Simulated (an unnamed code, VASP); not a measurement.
# Cross-check of Si2Ni between VASP and the unnamed code, part 2 of 2

Wanted: the spread between two codes on one cell, functional and k mesh. The cell is taken from a series of runs on this material, whose earlier steps may have relaxed, scaled, displaced or heated it; both programs get it as it stands.

VASP 6.6.1 and the unnamed code.

So far: The starting structure; VASP: zone-centre phonons, PBEsol.

### Step 3. The unnamed code: zone-centre phonons, PBEsol

Level of this step: the unnamed code beside VASP: Kohn-Sham DFT, plane waves, PBEsol (unnamed code).

The unnamed code runs on its PAW soft_1 files.

The same cell, functional, mesh and smearing now go to the unnamed code, which takes its cutoff from its data sets.

Input file input.yaml:

```yaml
crystal:
  lattice:
    - [0.1432881286, 2.7302900785, 2.7302900785]
    - [2.7302900785, 0.1432881286, 2.7302900785]
    - [2.7302900785, 2.7302900785, 0.1432881286]
  atoms:
    - { symbol: Si, position: [0.2431684654, 0.2431684654, 0.2431684654] }
    - { symbol: Si, position: [0.7568315346, 0.7568315346, 0.7568315346] }
    - { symbol: Ni, position: [0.0, 0.0, 0.0] }
kpoints:
  mp_grid: { grid: [16, 16, 16] }
hamiltonian:
  xc: pbesol
  pseudopotentials: { kind: paw, paw: { folder: soft_1 }, xc_functional: pbe }
scf:
  occupations: { method: methfessel_paxton, width: 0.2 }
output:
  eigenvalues: true
phonons:
  method: dfpt
```

Launch:

```
dft run input.yaml --threads 4 --pin off --max-ram 10240MiB --backend cpu --events-out ev --progress --plain --runs-dir out
```

Numbers of over 12 decimals in the logs are rounded to 6 here.

What it wrote:

```text
Engine: dft, x86_64-unknown-linux-gnu
Pseudopotentials: kind: paw
Pseudopotential: Si, paw, valence charge 4, recommended cutoff 420 eV (normal), soft_1/Si.paw
Pseudopotential: Ni, paw, valence charge 18, recommended cutoff 420 eV (normal), soft_1/Ni.paw
Functional definition: PBEsol
  exchange = pbesol_x
  correlation = pbesol_c
Crystal: 3 atoms, lattice volume = 37.504 Å³
Basis set: ecut = 420 eV, 737 PW (Γ), exchange–correlation on 54×54×54 points (8 copies of the dense FFT grid, shifted against one another)
Bands: 17, of which v1, the nominal top of the filled ones, is band 13 counted from 1 (12 counted from 0)
Symmetry: 12 space group operations
k-points: 1098 of 4096 (irreducible under 2 space group operations, time reversal used)
Non-local potential: Si, projectors of the file, l = 0: 2, l = 1: 2, l = 2: 1
Non-local potential: Ni, projectors of the file, l = 0: 3, l = 1: 2, l = 2: 3, l = 3: 1
PAW form: soft (Blöchl's): semilocal exchange-correlation on the pseudo side does not see the compensation charge
PAW frozen core: Si, regenerated for the run's functional, and the local potential with it (the file was generated under x = pbe(κ = 0.804, μ = 0.219515), c = pbe(β = 0.066725))
PAW frozen core: Ni, regenerated for the run's functional, and the local potential with it (the file was generated under x = pbe(κ = 0.804, μ = 0.219515), c = pbe(β = 0.066725))
PAW one-centre angular grid: Si, 110 points (default); XC on 64 Gauss nodes
PAW one-centre angular grid: Ni, 590 points (default); XC on 64 Gauss nodes
Initial density: superposition of atomic densities (chi_scale 0.1, normalization cell, long waves kept (reshape's long-wave potential 0.00 eV rms))
Initial wavefunctions: pseudopotential atomic-orbital guess
Functional: x = pbesol(κ = 0.804, μ = 0.123457), c = pbesol(β = 0.046)
SCF iter   1: F=—  HF=-7050.016904 eV  |F-HF|=—  |Δ(HF+E_count)|=         —  Δρ=7.94e-2  dr2=3.26e0  ethr=3.10e-3  ⟨swp⟩=5.2  Hψ=95468  notcnv=0
preconditioner: auto → Kerker (q_TF=auto, 2.567 Å⁻¹)  [metal: Δε(μ)=0.012 eV  Ē_g=9.152 eV  σ=0.200 eV  W_gap=0.05  n_scr=14 (ndim 8)  ℏωp=25.7 eV  f_vac=0.000  D(μ)=0.78/eV (n_scr^D=0)]
SCF iter   2: F=—  HF=-7049.548410 eV  |F-HF|=—  |Δ(HF+E_count)|=   4.68e-1  S|Δr|=    0.00e0  Δρ=4.00e-2  dr2=1.04e0  ethr=3.10e-3  ⟨swp⟩=2.0  Hψ=31549  notcnv=0  defer=27
SCF iter   3: F=—  HF=-7049.237825 eV  |F-HF|=—  |Δ(HF+E_count)|=   3.11e-1  S|Δr|=    0.00e0  Δρ=2.23e-2  dr2=1.89e-1  ethr=3.10e-3  ⟨swp⟩=2.8  Hψ=35525  notcnv=0  defer=27
SCF iter   4: F=—  HF=-7049.208610 eV  |F-HF|=—  |Δ(HF+E_count)|=   2.92e-2  S|Δr|=    0.00e0  Δρ=8.58e-3  dr2=2.06e-2  ethr=7.28e-4  ⟨swp⟩=2.0  Hψ=31086  notcnv=0  defer=25
SCF iter   5: F=—  HF=-7049.208449 eV  |F-HF|=—  |Δ(HF+E_count)|=   1.61e-4  S|Δr|=    0.00e0  Δρ=3.39e-3  dr2=4.01e-3  ethr=7.93e-5  ⟨swp⟩=2.0  Hψ=27686  notcnv=0  defer=25
SCF iter   6: F=—  HF=-7049.208363 eV  |F-HF|=—  |Δ(HF+E_count)|=   8.59e-5  S|Δr|=    0.00e0  Δρ=1.70e-3  dr2=1.02e-3  ethr=1.54e-5  ⟨swp⟩=1.0  Hψ=18641  notcnv=0  defer=25
SCF iter   7: F=—  HF=-7049.208302 eV  |F-HF|=—  |Δ(HF+E_count)|=   6.09e-5  S|Δr|=    0.00e0  Δρ=1.65e-4  dr2=1.36e-5  ethr=3.91e-6  ⟨swp⟩=1.0  Hψ=19009  notcnv=0  defer=25
SCF iter   8: F=—  HF=-7049.208305 eV  |F-HF|=—  |Δ(HF+E_count)|=   2.81e-6  S|Δr|=    0.00e0  Δρ=3.50e-5  dr2=3.94e-7  ethr=5.22e-8  ⟨swp⟩=2.2  Hψ=28441  notcnv=0  defer=25
SCF iter   9: F=—  HF=-7049.208323 eV  |F-HF|=—  |Δ(HF+E_count)|=   1.84e-5  S|Δr|=    0.00e0  Δρ=4.90e-6  dr2=5.65e-9  ethr=1.51e-9  ⟨swp⟩=2.2  Hψ=30621  notcnv=0  defer=25
SCF iter  10: F=—  HF=-7049.208323 eV  |F-HF|=—  |Δ(HF+E_count)|=  2.98e-10  S|Δr|=    0.00e0  Δρ=9.07e-7  dr2=1.89e-10  ethr=2.17e-11  ⟨swp⟩=2.4  Hψ=31309  notcnv=0  defer=25
SCF iter  11: F=—  HF=-7049.208323 eV  |F-HF|=—  |Δ(HF+E_count)|=  1.07e-10  S|Δr|=    0.00e0  Δρ=2.29e-7  dr2=1.45e-11  ethr=1.00e-12  ⟨swp⟩=2.3  Hψ=29169  notcnv=0  defer=25
SCF iter  12: F=-7049.208323 eV  HF=-7049.208323 eV  |F-HF|=0.00e0  |Δ(HF+E_count)|=  9.09e-13  S|Δr|=    0.00e0  Δρ=3.23e-8  dr2=2.89e-13  ethr=1.00e-12  ⟨swp⟩=5.1  Hψ=77814  notcnv=0
SCF 1 converged in 12 iterations: F = -7049.208323 eV  dr2 = 2.89e-13
  greatest PAW one-centre occupation: 1.000 electrons in one spin orbital (limit 2), on the Ni atom at site 2 (counted from 0), in its partial waves of l = 1
DFPT response loops at Γ: preconditioner auto → Kerker (q_TF=auto, 2.567 Å⁻¹) (partly filled bands, converged f_vac=0.000); β = 1.00, the filter's whole step (`scf.mixing.beta` (0.50) is not read by the response loops under this deck's `scf.mixing.preconditioner`; to damp them name `kerker` or `kerker_dos`, under which they read `scf.mixing.beta`, and type it under 1.00, their step now; both keys bind the ground state too); Broyden in place of MSR1
SCF converged after 12 iterations
Stability not checked: this state was not tested for a lower state beside it, because cold or Methfessel-Paxton smearing, or corrected tetrahedra, fill the levels in a way that the test cannot read (fill_not_monotonic; see scf.lower_state_search)
Free energy (F): -7049.208323 eV
Harris-Foulkes:  -7049.208323 eV  (|F-HF|=0.00e0)
Internal energy: -7049.208420 eV  (E = F + TS)
E sigma→0 (E₀):  -7049.208348 eV
Entropy (-TS):   0.000097 eV (0.032 meV/atom)
Fermi energy:    13.964679 eV
--- Per-component energies (eV) ---
  E_band       = -330.100415
  E_kinetic    = 433.140446
  E_local      = -4137.876713  (includes V_loc(G=0)·N_el)
  E_nonlocal   = -74.989975
  E_hartree    = 2146.637014
  E_xc         = -229.832905
  E_vxc        = -248.770872  (∫ρ·V_xc dr)
  E_paw        = -2614.402696  (= ΣΔE_a)
  E_vpaw       = -594.878188  (= ΣTr[D̂ρ^β])
  E_aug_tail   = 0.000836  (compensation charges beyond the density's cutoff)
  E_ewald      = -2572.144837
  E_core_change = 0.260411  (= ΣΔE_core)
  E_smearing   = 0.000097  (= −TS)
  E_closure    = -0.000000  (closes the sum)
  Σ components = -7049.208323   (vs F -7049.208323, Δ=0.00e0)
--- Band table (eV; the first three rows and the last of 1098) ---
  k-point 0: bands = [... 9 lower, 10.2306, 13.5069, 15.2153, 15.8392, 16.0394, 16.0394, 16.7284, 16.7284]
  k-point 1: bands = [... 9 lower, 10.2203, 13.5278, 14.8041, 15.1299, 15.7143, 16.3577, 17.0425, 17.5512]
  k-point 2: bands = [... 9 lower, 10.1964, 13.4194, 13.6686, 15.0458, 15.2261, 16.6515, 17.1315, 17.9764]
  k-point 1097: bands = [... 9 lower, 10.3558, 10.3558, 12.7727, 12.7727, 16.4637, 16.4637, 16.7908, 17.4394]
--- Phonons (Γ-DFPT): 2 representative perturbations + reference, on 1098 of 4096 k-points (Σ response iterations 6) ---
  k mesh reduced under 2 symmetry operations, with k and −k counted as one. Each operation leaves every solved perturbation unchanged. A smaller set is not used because it would not reduce the number of displacements times k-points to solve
  ASR residual: 5.871e-6 → 0.000e0 eV/Å²; symmetrization residual: 1.070e-6 eV/Å²
  ASR residual per site (eV/Å²): 4.76e-6 4.76e-6 5.87e-6
  Γ frequencies (cm⁻¹): 0.00 0.00 0.00 296.37 319.11 353.47 353.47 377.26 377.26
  non-analytic LO–TO correction: not included (Born effective charges unavailable; polar crystals: no LO–TO splitting at Γ)
```

It took 2.2 min on 4 threads of Intel Xeon at 2.50GHz (Skylake/Cascade Lake), shared host; peak memory 2.2 GiB.

The column dr2 measures how far the density is from self-consistency, as an energy; F and HF (Harris–Foulkes) agree once it is small.

### Step 4. Side by side

Known differences besides the potentials themselves: the data sets hold 26 valence electrons in the unnamed code (on its PAW soft_1 files) and 18 in VASP; the cutoff is 420 eV in the unnamed code and 600 eV in VASP; the unnamed code makes its cores anew for this functional, VASP keeps those of its PBE data sets. Total energies have different zeros and are not compared.

The two programs side by side:

```
                  quantity  unnamed  VASP  difference
     optical mode 1 (cm⁻¹)   296.4  297.4     -0.36 %
     optical mode 2 (cm⁻¹)   319.1  317.2     +0.60 %
optical mode 3 to 4 (cm⁻¹)   353.5  353.9     -0.11 %
optical mode 5 to 6 (cm⁻¹)   377.3  377.6     -0.10 %
```

Modes are paired by rising frequency, not by their patterns, so a pair may set unlike modes beside each other; they are those without the splitting of longitudinal modes.

### Step 5. Results

```yaml
r_m_s_difference_of_the_optical_zone_centre_modes_each_program_s_sorted_by_frequency_zone_centre_phonons_pbesol: 0.95 cm⁻¹
difference_in_optical_mode_2_zone_centre_phonons_pbesol: +0.6 %
```

The r.m.s. difference of the optical zone-centre modes, each program's sorted by frequency is 0.95 cm⁻¹ (zone-centre phonons, PBEsol). The data sets hold unlike numbers of valence electrons (26 in the unnamed code and 18 in VASP), so part of the differences may come from the potentials. Among the rows given in per cent, the largest difference of the zone-centre phonons, PBEsol pair is in optical mode 2, +0.6 %. Such differences can come from data sets, numerical settings and the points named under the comparisons, not from the functional's error against experiment.

[Lines on the potential files, build, host, timing and source positions are cut from VASP's logs without a mark.]

[Logs are printed without paths, hosts, clocks, repeated set-up lines and the standing remarks that a program may print on its own settings, such as how far it seeks lower states.]

[Hosts, paths, dates, database ids (printed as entryN), source tags and the programs' standing remarks are cut or masked in the printed files.]

[VASP runs that did not converge can be left out without a line of their own.]
